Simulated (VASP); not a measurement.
A run of VASP 6.6.1 is set up as follows.

POSCAR

```
Hg4Pt
1.0
   -3.1732961503      3.1732961503      3.1732961503
    3.1732961503     -3.1732961503      3.1732961503
    3.1732961503      3.1732961503     -3.1732961503
Hg Pt
4 1
Direct
    0.5000000000      0.5000000000      0.5000000000
    0.5000000000      0.0000000000      0.0000000000
    0.0000000000      0.0000000000      0.5000000000
    0.0000000000      0.5000000000      0.0000000000
    0.0000000000      0.0000000000      0.0000000000
```

File INCAR.step1:

```
PREC = Accurate
ENCUT = 520
ISMEAR = 0
SIGMA = 0.1
LREAL = False
LASPH = True
NELM = 60
NBANDS = 37
GGA = PE
ALGO = Normal
EDIFF = 1E-4
LWAVE = True
LCHARG = False
```

The input INCAR.step2:

```
PREC = Accurate
ENCUT = 520
EDIFF = 1E-7
ISMEAR = 0
SIGMA = 0.1
LREAL = False
LASPH = True
NELM = 60
ALGO = Normal
ISIF = 2
LWAVE = False
LCHARG = False
METAGGA = R2SCAN
LMIXTAU = True
NBANDS = 37
ISTART = 1
```

KPOINTS

```
regular mesh
0
Gamma
  8 8 8
```

Potentials or basis: VASP PAW PBE potentials, release 64 (Hg, Pt).

Run with:

```sh
$ cat potpaw_PBE.64/Hg/POTCAR potpaw_PBE.64/Pt/POTCAR > POTCAR
$ cp INCAR.step1 INCAR
$ mpirun -np 1 vasp_std > vasp.out
$ cp INCAR.step2 INCAR
$ mpirun -np 1 vasp_std > vasp.out
```

Estimate the band gap on the k mesh.

zero (bands 29 and 30 overlap by 0.62 eV).

What does it give for the pressure?

-1.5 GPa.

Caveat: the PAW data sets were made with another functional, which shifts forces and pressure a little; spin-orbit coupling is left out, which moves the levels of the heavy elements.

Cost: the r2SCAN single point behind this (5 atoms in its input) took 4.4 min on one MPI rank of Intel Xeon 6975P-C (Granite Rapids). The host was shared with other jobs, which can slow a run.
